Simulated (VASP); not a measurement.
# Y2C (R-3m) in VASP: single point with LDA+U

Aim: the single point of Y2C with LDA+U.

All numbers are computed with VASP 6.6.1; they aren't measurements. Logs are shortened: lines on timing, memory, paths and dates and some standing lists are left out, and cuts for length are marked.

**1. The cell of the first run**

The structure is trigonal, space group R-3m (No. 166). Conventional cell: a = 3.625 Å, b = 3.625 Å, c = 17.964 Å, α = 90.00°, β = 90.00°, γ = 120.00°. Within 3.7 Å of Y (site symmetry 3m) lie 3 C at 2.49 Å and 9 Y at 3.42 to 3.62 Å. C (site symmetry -3m) has 6 Y at 2.49 Å within 3.3 Å.

**2. Single point, LDA+U**

The input, POSCAR:

```
Y2C
1.0
    1.8124150000      1.0463982881      5.9880000000
   -1.8124150000      1.0463982881      5.9880000000
    0.0000000000     -2.0927965763      5.9880000000
Y C
2 1
Direct
    0.7420700000      0.7420700000      0.7420700000
    0.2579300000      0.2579300000      0.2579300000
    0.0000000000      0.0000000000      0.0000000000
```

The input, INCAR.step1:

```
PREC = Accurate
ENCUT = 520
EDIFF = 1E-6
ISMEAR = -1
SIGMA = 0.05
LREAL = False
LASPH = True
NELM = 150
ALGO = Normal
ISIF = 2
LWAVE = False
LCHARG = True
LMAXMIX = 4
LDAU = True
LDAUTYPE = 2
LDAUL = 2 -1
LDAUU = 5 0
LDAUJ = 0 0
LDAUPRINT = 1
NBANDS = 20
```

The input, KPOINTS.step1:

```
Automatic mesh
0
Gamma
  9 9 9
```

The input, INCAR.step2:

```
PREC = Accurate
ENCUT = 520
EDIFF = 1E-6
ISMEAR = -5
SIGMA = 0.05
LREAL = False
LASPH = True
NELM = 150
ALGO = Normal
ISIF = 2
LWAVE = False
LCHARG = False
LMAXMIX = 4
LDAU = True
LDAUTYPE = 2
LDAUL = 2 -1
LDAUU = 5 0
LDAUJ = 0 0
LDAUPRINT = 1
LORBIT = 11
NBANDS = 20
NEDOS = 1001
ICHARG = 11
```

The input, KPOINTS.step2:

```
Automatic mesh
0
Gamma
  14 14 14
```

Potentials or basis: VASP PAW LDA potentials, release 64 (Y_sv, C).

On the command line:

```
$ cat potpaw_LDA.64/Y_sv/POTCAR potpaw_LDA.64/C/POTCAR > POTCAR
$ cp INCAR.step1 INCAR
$ cp KPOINTS.step1 KPOINTS
$ mpirun -np 1 vasp_std > vasp.out
$ cp INCAR.step2 INCAR
$ cp KPOINTS.step2 KPOINTS
$ mpirun -np 1 vasp_std > vasp.out
```

OUTCAR:

```text
PREC = Accurate
   ENCUT = 520
   EDIFF = 1E-6
   ISMEAR = -5
   LREAL = False
   LASPH = True
   NELM = 150
   ISIF = 2
   LORBIT = 11
   ICHARG = 11

 ion  position               nearest neighbor table
   1  0.742  0.742  0.742-   3 2.49   3 2.49   3 2.49   2 3.42   2 3.42   2 3.42   2 3.89   2 3.89
                             2 3.89
   2  0.258  0.258  0.258-   3 2.49   3 2.49   3 2.49   1 3.42   1 3.42   1 3.42   1 3.89   1 3.89
                             1 3.89
   3  0.000  0.000  0.000-   1 2.49   1 2.49   2 2.49   2 2.49   1 2.49   2 2.49

  LATTYP: Found a trigonal (rhomboedric) cell.
 ALAT       =     6.3431807092
 COS(alpha) =     0.8367207025

  Lattice vectors:

 A1 = (   1.8124150000,   1.0463982881,   5.9880000000)
 A2 = (  -1.8124150000,   1.0463982881,   5.9880000000)
 A3 = (   0.0000000000,  -2.0927965763,   5.9880000000)

Analysis of symmetry for initial positions (statically):
=====================================================================
 Subroutine PRICEL returns:
 Original cell was already a primitive cell.

 Routine SETGRP: Setting up the symmetry group for a
 trigonal (rhombohedral) supercell.

 Subroutine GETGRP returns: Found 12 space group operations
 (whereof 12 operations were pure point group operations)
 out of a pool of 12 trial point group operations.

The static configuration has the point symmetry D_3d.

Analysis of symmetry for dynamics (positions and initial velocities):
=====================================================================
 Subroutine PRICEL returns:
 Original cell was already a primitive cell.

 Routine SETGRP: Setting up the symmetry group for a
 trigonal (rhombohedral) supercell.

 Subroutine GETGRP returns: Found 12 space group operations
 (whereof 12 operations were pure point group operations)
 out of a pool of 12 trial point group operations.

The dynamic configuration has the point symmetry D_3d.

 Subroutine INISYM returns: Found 12 space group operations
 (whereof 12 operations are pure point group operations),
[... 193 lines left out ...]

 occupancies and eigenvectors

  o =  0.0482  v =  0.0000  0.0000  1.0000  0.0000 -0.0000  0.0000  0.0000  0.0000  0.0000  0.0000      0.0000  0.0000  0.0000  0.0000  0.0000  0.0000  0.0000  0.0000  0.0000  0.0000
  o =  0.0482  v =  0.0000  0.0000  0.0000  0.0000  0.0000  0.0000  0.0000  1.0000  0.0000 -0.0000      0.0000  0.0000  0.0000  0.0000  0.0000  0.0000  0.0000  0.0000  0.0000  0.0000
  o =  0.0503  v =  0.0000 -0.5878  0.0000 -0.0000  0.8090  0.0000  0.0000  0.0000  0.0000  0.0000      0.0000  0.0000  0.0000  0.0000  0.0000  0.0000  0.0000  0.0000  0.0000  0.0000
  o =  0.0503  v =  0.0000  0.0000  0.0000  0.0000  0.0000  0.0000 -0.5878  0.0000 -0.0000  0.8090      0.0000  0.0000  0.0000  0.0000  0.0000  0.0000  0.0000  0.0000  0.0000  0.0000
  o =  0.0503  v =  0.0000  0.0000  0.0000  0.0000  0.0000 -0.8090  0.0000 -0.0000  0.5878  0.0000      0.0000  0.0000  0.0000  0.0000  0.0000  0.0000  0.0000  0.0000  0.0000  0.0000
  o =  0.0503  v = -0.8090  0.0000 -0.0000  0.5878  0.0000  0.0000  0.0000  0.0000  0.0000  0.0000      0.0000  0.0000  0.0000  0.0000  0.0000  0.0000  0.0000  0.0000  0.0000  0.0000
  o =  0.1239  v =  0.0000  0.0000  0.0000  0.0000  0.0000 -0.5878  0.0000  0.0000 -0.8090 -0.0000      0.0000  0.0000  0.0000  0.0000  0.0000  0.0000  0.0000  0.0000  0.0000  0.0000
  o =  0.1239  v = -0.5878  0.0000  0.0000 -0.8090 -0.0000  0.0000  0.0000  0.0000  0.0000  0.0000      0.0000  0.0000  0.0000  0.0000  0.0000  0.0000  0.0000  0.0000  0.0000  0.0000
  o =  0.1239  v =  0.0000  0.8090  0.0000  0.0000  0.5878  0.0000  0.0000  0.0000  0.0000  0.0000      0.0000  0.0000  0.0000  0.0000  0.0000  0.0000  0.0000  0.0000  0.0000  0.0000
  o =  0.1239  v =  0.0000  0.0000  0.0000  0.0000  0.0000  0.0000  0.8090  0.0000  0.0000  0.5878      0.0000  0.0000  0.0000  0.0000  0.0000  0.0000  0.0000  0.0000  0.0000  0.0000

 number of electron      26.0000000 magnetization

 Free energy of the ion-electron system (eV)
  ---------------------------------------------------
  ext. energy  EPLUGINS =         0.00000000
  ---------------------------------------------------
  free energy    TOTEN  =       -20.83594890 eV

  energy without entropy =      -20.83594890  energy(sigma->0) =      -20.83594890

 E-fermi :   3.7207     XC(G=0): -10.1329

 val. band max:        3.7223099729   @ k =  -0.1429   0.5000   0.1429
 cond. band min:       3.6354232793   @ k =   0.5000  -0.0000  -0.0000
 fundamental gap:     -0.0868866936
 Fermi energy:         3.7207479869

 k-point     1 :       0.0000    0.0000    0.0000
  band No.  band energies     occupation
      1     -39.1316      2.00000
      2     -39.0595      2.00000
      3     -19.5564      2.00000
      4     -19.0425      2.00000
      5     -19.0425      2.00000
      6     -18.9687      2.00000
[... 541 lines left out ...]
     19       8.9492      0.00000
     20       9.5644      0.00000

 [... further k-points ...]

------------------------ aborting loop because EDIFF is reached ----------------------------------------

  FORCE on cell =-STRESS in cart. coord.  units (eV):
  Direction    XX          YY          ZZ          XY          YZ          ZX
  --------------------------------------------------------------------------------------
  -------------------------------------------------------------------------------------
  Total        2.7227910      2.7227910      2.2265488      0.0000000     -0.0000000      0.0000000
  in kB       64.0231714     64.0231714     52.3546284      0.0000000     -0.0000000      0.0000000
  external PRESSURE =      60.1336571 kB  Pullay stress =       0.0000000 kB

 VOLUME and BASIS-vectors are now :
 -----------------------------------------------------------------------------
  energy-cutoff  :      520.00
  volume of cell :       68.14
      direct lattice vectors                 reciprocal lattice vectors
     1.812415000  1.046398288  5.988000000     0.275875007  0.159276509  0.055666889
    -1.812415000  1.046398288  5.988000000    -0.275875007  0.159276509  0.055666889
     0.000000000 -2.092796576  5.988000000     0.000000000 -0.318553019  0.055666889

 POSITION                                       TOTAL-FORCE (eV/Angst)
 -----------------------------------------------------------------------------------
      0.00000     -0.00000     13.33055        -0.000000     -0.000000      0.448652
      0.00000     -0.00000      4.63345        -0.000000      0.000000     -0.448652
      0.00000      0.00000      0.00000         0.000000     -0.000000     -0.000000
 -----------------------------------------------------------------------------------
    total drift:                               -0.000000      0.000000      0.000000

  FREE ENERGIE OF THE ION-ELECTRON SYSTEM (eV)
  ---------------------------------------------------
  free  energy   TOTEN  =       -20.8359488955 eV

  energy  without entropy=      -20.8359488955  energy(sigma->0) =      -20.83594890

 total charge

# of ion       s       p       d       f       tot
--------------------------------------------------
    1        2.262   6.520   0.772   0.044   9.599
    2        2.262   6.520   0.772   0.044   9.599
    3        0.863   1.474   0.000   0.000   2.337
--------------------------------------------------
tot          5.388  14.514   1.544   0.089  21.535
```

OUTCAR.step1:

```text
PREC = Accurate
   ENCUT = 520
   EDIFF = 1E-6
   ISMEAR = -1
   LREAL = False
   LASPH = True
[... 847 lines left out ...]
      0.00000     -0.00000     13.33055         0.000000     -0.000000      0.442990
      0.00000     -0.00000      4.63345         0.000000      0.000000     -0.442990
      0.00000      0.00000      0.00000        -0.000000      0.000000     -0.000000
 -----------------------------------------------------------------------------------
    total drift:                                0.000000      0.000000     -0.000000

  FREE ENERGIE OF THE ION-ELECTRON SYSTEM (eV)
  ---------------------------------------------------
  free  energy   TOTEN  =       -20.8381702620 eV

  energy  without entropy=      -20.8311866103  energy(sigma->0) =      -20.83467844
```

Run time: 6.2 min. Hardware: 1 thread of Intel Xeon 6975P-C (Granite Rapids), shared host; peak memory 0.56 GiB.

Results:

- Valence electrons inside the program's atomic spheres: Y 9.60; C 2.34

Levels at points of the mesh, in eV from the Fermi level:
| k point | band 11 | band 12 | band 13 | band 14 | band 15 | band 16 |
| --- | --- | --- | --- | --- | --- | --- |
| (0.00, 0.00, 0.00) | -2.32 | -1.03 | -1.03 | 2.90 | 2.90 | 3.03 |
| (0.50, 0.00, 0.00) | -1.43 | -0.95 | -0.16 | -0.09 | 0.95 | 3.70 |
| (0.50, 0.50, 0.00) | -1.38 | -1.02 | -0.32 | 0.13 | 1.35 | 3.68 |
| (0.50, 0.50, 0.50) | -0.97 | -0.97 | -0.48 | 1.09 | 3.09 | 3.09 |

Eigenvalues of the final occupation matrices:
| site | spin | trace | eigenvalues |
| --- | --- | --- | --- |
| site 1 d | 1 | 0.40 | 0.05 0.05 0.05 0.12 0.12 |
| site 1 d | 2 | 0.40 | 0.05 0.05 0.05 0.12 0.12 |
| site 2 d | 1 | 0.40 | 0.05 0.05 0.05 0.12 0.12 |
| site 2 d | 2 | 0.40 | 0.05 0.05 0.05 0.12 0.12 |

Caveat: U without spin polarisation on a metal has little footing; the U is typed as a test and isn't derived for this compound.
